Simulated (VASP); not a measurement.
# LaMgO3 (Pm-3m) in VASP: a series of runs

Runs on LaMgO3. Level: PBEsol. Tasks: single point.

Program: VASP 6.6.1. These are calculated values, not measurements. Logs are shortened: lines on timing, memory, paths and dates and some standing lists are left out, and cuts for length are marked.

### 1 The structure

It takes space group Pm-3m (No. 221, cubic). The conventional cell has a = 3.845 Å, b = 3.845 Å, c = 3.845 Å, α = 90.00°, β = 90.00°, γ = 90.00°. La (site symmetry m-3m) is surrounded by 12 O at 2.72 Å. Mg (site symmetry m-3m) is surrounded by 6 O at 1.92 Å. O (site symmetry 4/mmm) has 2 Mg at 1.92 Å as nearest neighbours.

The cell comes from a database or a generator and needn't be the stable form of this composition.

### 2 Single point, PBEsol

Input file INCAR:

```
SYSTEM = LaMgO3
PREC = Accurate ; ENCUT = 520
EDIFF = 1E-6 ; ISMEAR = -1
SIGMA = 0.1 ; LREAL = .False.
LASPH = .True. ; NELM = 80
ALGO = Normal ; ISIF = 2
LWAVE = .False. ; LCHARG = .False.
GGA = PS ; NBANDS = 24
```

Input file KPOINTS:

```
Automatic mesh
0
Gamma
  6 6 6
  0 0 0
```

Input file POSCAR:

```
LaMgO3
1.0
    3.8445699641      0.0000000000      0.0000000000
    0.0000000000      3.8445699641      0.0000000000
    0.0000000000      0.0000000000      3.8445699641
La Mg O
1 1 3
Direct
    0.0000000000      0.0000000000      0.0000000000
    0.5000000000      0.5000000000      0.5000000000
    0.5000000000      0.5000000000      0.0000000000
    0.5000000000      0.0000000000      0.5000000000
    0.0000000000      0.5000000000      0.5000000000
```

Potentials or basis: VASP PAW PBE potentials, release 64 (La, Mg, O).

Command:

```sh
$ cat potpaw_PBE.64/La/POTCAR potpaw_PBE.64/Mg/POTCAR potpaw_PBE.64/O/POTCAR > POTCAR
$ mpirun -np 1 vasp_std > vasp.out
```

OUTCAR:

```text
SYSTEM = LaMgO3
   PREC = Accurate
   ENCUT = 520
   EDIFF = 1E-6
   ISMEAR = -1
   LREAL = .False.
   LASPH = .True.
   NELM = 80
   ISIF = 2
   GGA = PS

 ion  position               nearest neighbor table
   1  0.000  0.000  0.000-   3 2.72   4 2.72   5 2.72   4 2.72   5 2.72   3 2.72   5 2.72   5 2.72
                             3 2.72   4 2.72   4 2.72   3 2.72   2 3.33   2 3.33   2 3.33   2 3.33
   2  0.500  0.500  0.500-   3 1.92   4 1.92   5 1.92   3 1.92   4 1.92   5 1.92   1 3.33   1 3.33
                             1 3.33   1 3.33   1 3.33   1 3.33   1 3.33   1 3.33
   3  0.500  0.500  0.000-   2 1.92   2 1.92   1 2.72   1 2.72   1 2.72   1 2.72
   4  0.500  0.000  0.500-   2 1.92   2 1.92   1 2.72   1 2.72   1 2.72   1 2.72
   5  0.000  0.500  0.500-   2 1.92   2 1.92   1 2.72   1 2.72   1 2.72   1 2.72

  LATTYP: Found a simple cubic cell.
 ALAT       =     3.8445699641

  Lattice vectors:

 A1 = (   3.8445699641,   0.0000000000,   0.0000000000)
 A2 = (   0.0000000000,   3.8445699641,   0.0000000000)
 A3 = (   0.0000000000,   0.0000000000,   3.8445699641)

Analysis of symmetry for initial positions (statically):
=====================================================================
 Subroutine PRICEL returns:
 Original cell was already a primitive cell.

 Routine SETGRP: Setting up the symmetry group for a
 simple cubic supercell.

 Subroutine GETGRP returns: Found 48 space group operations
 (whereof 48 operations were pure point group operations)
 out of a pool of 48 trial point group operations.

The static configuration has the point symmetry O_h .

Analysis of symmetry for dynamics (positions and initial velocities):
=====================================================================
 Subroutine PRICEL returns:
 Original cell was already a primitive cell.

 Routine SETGRP: Setting up the symmetry group for a
 simple cubic supercell.

 Subroutine GETGRP returns: Found 48 space group operations
 (whereof 48 operations were pure point group operations)
 out of a pool of 48 trial point group operations.

The dynamic configuration has the point symmetry O_h .

 Subroutine INISYM returns: Found 48 space group operations
 (whereof 48 operations are pure point group operations),
 and found     1 'primitive' translations

----------------------------------------------------------------------------------------

                                     Primitive cell

  volume of cell :      56.8255

  direct lattice vectors                    reciprocal lattice vectors
     3.844569964  0.000000000  0.000000000     0.260107115  0.000000000  0.000000000
     0.000000000  3.844569964  0.000000000     0.000000000  0.260107115  0.000000000
     0.000000000  0.000000000  3.844569964     0.000000000  0.000000000  0.260107115

  length of vectors
     3.844569964  3.844569964  3.844569964     0.260107115  0.260107115  0.260107115

  position of ions in fractional coordinates (direct lattice)
     0.000000000  0.000000000  0.000000000
     0.500000000  0.500000000  0.500000000
     0.500000000  0.500000000  0.000000000
     0.500000000  0.000000000  0.500000000
     0.000000000  0.500000000  0.500000000

  ion indices of the primitive-cell ions
   primitive index   ion index
                 1           1
                 2           2
                 3           3
                 4           4
                 5           5

----------------------------------------------------------------------------------------

 KPOINTS: Automatic mesh

Automatic generation of k-mesh.
 Grid dimensions read from file:
 generate k-points for:    6    6    6

 Generating k-lattice:

  Cartesian coordinates                     Fractional coordinates (reciprocal lattice)
     0.043351186  0.000000000  0.000000000     0.166666667  0.000000000  0.000000000
     0.000000000  0.043351186  0.000000000     0.000000000  0.166666667  0.000000000
     0.000000000  0.000000000  0.043351186     0.000000000  0.000000000  0.166666667

  Length of vectors
     0.043351186  0.043351186  0.043351186

  Shift w.r.t. Gamma in fractional coordinates (k-lattice)
     0.000000000  0.000000000  0.000000000

 Subroutine IBZKPT returns following result:
 ===========================================

 Found     20 irreducible k-points:

 Following reciprocal coordinates:
            Coordinates               Weight
  0.000000  0.000000  0.000000      1.000000
  0.166667  0.000000  0.000000      6.000000
  0.333333  0.000000  0.000000      6.000000
  0.500000  0.000000  0.000000      3.000000
  0.166667  0.166667  0.000000     12.000000
  0.333333  0.166667  0.000000     24.000000
[... 12 lines left out ...]
  0.500000  0.500000  0.333333      6.000000
  0.500000  0.500000  0.500000      1.000000
   k-points           NKPTS =     20   k-points in BZ     NKDIM =     20   number of bands    NBANDS=     24
   number of dos      NEDOS =    301   number of ions     NIONS =      5
   total plane-waves  NPLWV =  27000
   dimension x,y,z NGX =    30 NGY =   30 NGZ =   30
   dimension x,y,z NGXF=    60 NGYF=   60 NGZF=   60
   ions per type =               1   1   3
   NGX,Y,Z   is equivalent  to a cutoff of  12.97, 12.97, 12.97 a.u.
   NGXF,Y,Z  is equivalent  to a cutoff of  25.95, 25.95, 25.95 a.u.
 SYSTEM =  LaMgO3
   PREC   = accura    normal or accurate (medium, high low for compatibility)
   ISTART =      0    job   : 0-new  1-cont  2-samecut
   ICHARG =      2    charge: 1-file 2-atom 10-const
   ISPIN  =      1    spin polarized calculation?
   LNONCOLLINEAR =      F non collinear calculations
   LSORBIT =      F    spin-orbit coupling
   LASPH  =      T    aspherical Exc in radial PAW
   ENCUT  =  520.0 eV  38.22 Ry    6.18 a.u.   7.15  7.15  7.15*2*pi/ulx,y,z
   NELM   =     80;   NELMIN=  2; NELMDL= -5     # of ELM steps
   EDIFF  = 0.1E-05   stopping-criterion for ELM
   LREAL  =      F    real-space projection
   EDIFFG = 0.1E-04   stopping-criterion for IOM
   NSW    =      0    number of steps for IOM
   IBRION =     -1    ionic relax: 0-MD 1-quasi-New 2-CG
   NFREE  =      0    steps in history (QN), initial steepest desc. (CG)
   ISIF   =      2    stress and relaxation
   ISYM   =      2    0-nonsym 1-usesym 2-fastsym
   POTIM  = 0.5000    time-step for ionic-motion
   TEBEG  =    0.0;   TEEND  =   0.0 temperature during run
   PSTRESS=    0.0 pullay stress
   NELECT =      31.0000    total number of electrons
   NUPDOWN=      -1.0000    fix difference up-down
   EMIN   =  10.00;   EMAX   =-10.00  energy-range for DOS
   EFERMI =   0.00;   METHOD = LEGACY
   ISMEAR =    -1;   SIGMA  =   0.10  broadening in eV -4-tet -1-fermi 0-gaus
   EFERMI_NEDOS =   21; number of points for ismear=-14 and -15
   IALGO  =     38    algorithm
   IMIX   =      4    mixing-type and parameters
     AMIX     =   0.40;   BMIX     =  1.00
     AMIX_MAG =   1.60;   BMIX_MAG =  1.00
  volume/ion in A,a.u.               =      11.37        76.70
  Fermi-wavevector in a.u.,A,eV,Ry     =   1.337666  2.527822 24.345582  1.789350
  Thomas-Fermi vector in A             =   2.466197
   LORBIT       =      0    0 simple, 1 ext, 2 COOP (PROOUT), +10 PAW based schemes
   GGA     = PS    functional components
   LHFCALC =     F    Hartree Fock is set to
   AEXX    =    0.0000 exact exchange contribution
   IVDW    =     0    specifies the selected vdW correction
   LEPSILON=     F    determine dielectric tensor
   LRPA    =     F    only Hartree local field effects (RPA)
 non-spin polarized calculation
  energy-cutoff  :      520.00
  volume of cell :       56.83
 maximum number of plane-waves:      1568
 NGX is ok and might be reduce to    30
   NGX = 15   NGY = 15   NGZ = 15

 number of electron      31.0000022 magnetization

 Free energy of the ion-electron system (eV)
  ---------------------------------------------------
  ext. energy  EPLUGINS =         0.00000000
  ---------------------------------------------------
  free energy    TOTEN  =       -35.69629644 eV

  energy without entropy =      -35.54741271  energy(sigma->0) =      -35.62185458

 E-fermi :   5.9669     XC(G=0): -11.7006

 val. band max:        5.9324917585   @ k =   0.3333   0.3333   0.1667
 cond. band min:       5.9890386060   @ k =   0.3333   0.3333   0.0000
 fundamental gap:      0.0565468475
 Fermi energy:         5.9669407526

 k-point     1 :       0.0000    0.0000    0.0000
  band No.  band energies     occupation
      1     -24.4452      2.00000
      2     -11.1768      2.00000
      3      -9.5623      2.00000
      4      -9.5623      2.00000
      5      -7.9735      2.00000
      6      -7.9735      2.00000
[... 16 lines left out ...]
     23      11.0001      0.00000
     24      11.0001      0.00000

 k-point     2 :       0.1667    0.0000    0.0000
  band No.  band energies     occupation
      1     -24.4267      2.00000
      2     -11.2868      2.00000
      3      -9.8146      2.00000
      4      -9.5467      2.00000
      5      -7.9400      2.00000
      6      -7.9400      2.00000
[... 16 lines left out ...]
     23      10.9153      0.00000
     24      10.9262      0.00000

 k-point     3 :       0.3333    0.0000    0.0000
  band No.  band energies     occupation
      1     -24.3893      2.00000
      2     -11.5666      2.00000
      3     -10.0238      2.00000
      4      -9.5157      2.00000
      5      -7.8713      2.00000
      6      -7.8713      2.00000
[... 16 lines left out ...]
     23      10.8762      0.00000
     24      11.6601      0.00000

 k-point     4 :       0.5000    0.0000    0.0000
  band No.  band energies     occupation
      1     -24.3703      2.00000
      2     -11.7202      2.00000
      3     -10.0592      2.00000
      4      -9.4997      2.00000
      5      -7.8361      2.00000
      6      -7.8361      2.00000
[... 16 lines left out ...]
     23      10.8672      0.00000
     24      12.0914      0.00000

 k-point     5 :       0.1667    0.1667    0.0000
  band No.  band energies     occupation
      1     -24.4089      2.00000
      2     -11.3198      2.00000
      3      -9.9871      2.00000
      4      -9.6316      2.00000
      5      -7.9071      2.00000
      6      -7.7068      2.00000
[... 16 lines left out ...]
     23      10.8720      0.00000
     24      11.1553      0.00000

 k-point     6 :       0.3333    0.1667    0.0000
  band No.  band energies     occupation
      1     -24.3727      2.00000
      2     -11.4663      2.00000
      3     -10.2327      2.00000
      4      -9.6139      2.00000
      5      -7.8399      2.00000
      6      -7.6821      2.00000
[... 16 lines left out ...]
     23      10.8239      0.00000
     24      11.7773      0.00000
[... 271 lines left out ...]
 k-point    17 :       0.3333    0.3333    0.3333
  band No.  band energies     occupation
      1     -24.2943      2.00000
      2     -10.9157      2.00000
      3     -10.1615      2.00000
      4     -10.1615      2.00000
      5      -8.0847      2.00000
      6      -8.0847      2.00000
[... 16 lines left out ...]
     23      10.9482      0.00000
     24      12.5452      0.00000

 k-point    18 :       0.5000    0.3333    0.3333
  band No.  band energies     occupation
      1     -24.2791      2.00000
      2     -10.6904      2.00000
      3     -10.4155      2.00000
      4      -9.9556      2.00000
      5      -8.3626      2.00000
      6      -7.9402      2.00000
[... 16 lines left out ...]
     23      10.8983      0.00000
     24      12.5027      0.00000

 k-point    19 :       0.5000    0.5000    0.3333
  band No.  band energies     occupation
      1     -24.2645      2.00000
      2     -10.3411      2.00000
      3     -10.3411      2.00000
      4     -10.1344      2.00000
      5      -8.3371      2.00000
      6      -8.1733      2.00000
[... 16 lines left out ...]
     23      10.8453      0.00000
     24      11.9725      0.00000

 k-point    20 :       0.5000    0.5000    0.5000
  band No.  band energies     occupation
      1     -24.2505      2.00000
      2     -10.0925      2.00000
      3     -10.0925      2.00000
      4     -10.0925      2.00000
      5      -8.5232      2.00000
      6      -8.5232      2.00000
[... 16 lines left out ...]
     23      10.9330      0.00000
     24      11.6932      0.00000

------------------------ aborting loop because EDIFF is reached ----------------------------------------

  FORCE on cell =-STRESS in cart. coord.  units (eV):
  Direction    XX          YY          ZZ          XY          YZ          ZX
  --------------------------------------------------------------------------------------
  -------------------------------------------------------------------------------------
  Total        2.0410931      2.0410931      2.0410931      0.0000000      0.0000000     -0.0000000
  in kB       57.5479802     57.5479802     57.5479802      0.0000000      0.0000000     -0.0000000
  external PRESSURE =      57.5479802 kB  Pullay stress =       0.0000000 kB

 VOLUME and BASIS-vectors are now :
 -----------------------------------------------------------------------------
  energy-cutoff  :      520.00
  volume of cell :       56.83
      direct lattice vectors                 reciprocal lattice vectors
     3.844569964  0.000000000  0.000000000     0.260107115  0.000000000  0.000000000
     0.000000000  3.844569964  0.000000000     0.000000000  0.260107115  0.000000000
     0.000000000  0.000000000  3.844569964     0.000000000  0.000000000  0.260107115

 POSITION                                       TOTAL-FORCE (eV/Angst)
 -----------------------------------------------------------------------------------
      0.00000      0.00000      0.00000         0.000000      0.000000      0.000000
      1.92228      1.92228      1.92228         0.000000      0.000000      0.000000
      1.92228      1.92228      0.00000         0.000000      0.000000      0.000000
      1.92228      0.00000      1.92228         0.000000      0.000000      0.000000
      0.00000      1.92228      1.92228         0.000000      0.000000      0.000000
 -----------------------------------------------------------------------------------
    total drift:                                0.000000      0.000000     -0.000000

  FREE ENERGIE OF THE ION-ELECTRON SYSTEM (eV)
  ---------------------------------------------------
  free  energy   TOTEN  =       -35.6962964397 eV

  energy  without entropy=      -35.5474127127  energy(sigma->0) =      -35.62185458
```

It took 84 s on 1 thread of Intel Xeon 6975P-C, shared host; peak memory 0.2 GiB.

What came out:

```yaml
Free_energy: -35.6963 eV
Pressure: 5.8 GPa
Band_gap_on_the_k_mesh: none (metal or under the smearing width)
```

Levels at points of the mesh, in eV from the Fermi level:
```tsv
k point	band 12	band 13	band 14	band 15	band 16	band 17	band 18	band 19	band 20	band 21
(0.00, 0.00, 0.00)	-1.19	-1.19	0.29	0.29	0.29	3.50	3.50	4.61	4.82	4.82
(0.50, 0.00, 0.00)	-2.15	-1.35	-1.35	-0.43	-0.43	4.33	4.49	4.61	4.69	4.69
(0.50, 0.50, 0.00)	-1.97	-1.07	-1.07	-0.56	0.11	4.35	4.35	4.63	4.66	4.73
(0.50, 0.50, 0.50)	-0.52	-0.52	0.14	0.14	0.14	4.48	4.48	4.48	4.74	4.97
```

Caveat: the PAW data sets were made with another functional, which shifts forces and pressure a little; an odd number of electrons without spin polarisation forces a metal; a magnetic or distorted state may lie lower.

### 3 Single point, PBEsol

This run uses another cell than the first one, of 11.98 Å³/atom, 1.054 times its volume.

Input file INCAR:

```
SYSTEM = LaMgO3
PREC = Accurate
ENCUT = 520
EDIFF = 1E-7
ISMEAR = -1
SIGMA = 0.1
LREAL = .False.
LASPH = .True.
NELM = 100
ALGO = Normal
ISIF = 2
LWAVE = .False.
LCHARG = .False.
GGA = PS
NBANDS = 24
```

KPOINTS is that of step 2.

POSCAR, as its differences from that of step 2:

```diff
@@ -2,5 +2,5 @@
 1.0
-    3.8445699641      0.0000000000      0.0000000000
-    0.0000000000      3.8445699641      0.0000000000
-    0.0000000000      0.0000000000      3.8445699641
+    3.9126295415      0.0000000000      0.0000000000
+    0.0000000000      3.9126295415      0.0000000000
+    0.0000000000      0.0000000000      3.9126295415
 La Mg O
```

Potentials or basis: VASP PAW PBE potentials, release 64 (La, Mg, O).

Command:

```sh
$ cat potpaw_PBE.64/La/POTCAR potpaw_PBE.64/Mg/POTCAR potpaw_PBE.64/O/POTCAR > POTCAR
$ mpirun -np 1 vasp_std > vasp.out
```

It took 89 s on 1 thread of Intel Xeon 6975P-C, shared host; peak memory 0.2 GiB.

The run converged. Its results:

```yaml
Free_energy: -35.7276 eV
Pressure: -2.5 GPa
Band_gap_on_the_k_mesh: none (metal or under the smearing width)
```

Levels at points of the mesh, in eV from the Fermi level:
```
           k point  band 13  band 14  band 15  band 16  band 17  band 18  band 19  band 20
(0.00, 0.00, 0.00)    -1.08     0.24     0.24     0.24     3.41     3.41     4.32     4.50
(0.50, 0.00, 0.00)    -1.28    -1.28    -0.41    -0.41     4.06     4.21     4.31     4.39
(0.50, 0.50, 0.00)    -1.06    -1.06    -0.51     0.12     4.09     4.09     4.34     4.35
(0.50, 0.50, 0.50)    -0.48     0.14     0.14     0.14     4.20     4.20     4.20     4.43
```

Caveat: the PAW data sets were made with another functional, which shifts forces and pressure a little; an odd number of electrons without spin polarisation forces a metal; a magnetic or distorted state may lie lower.
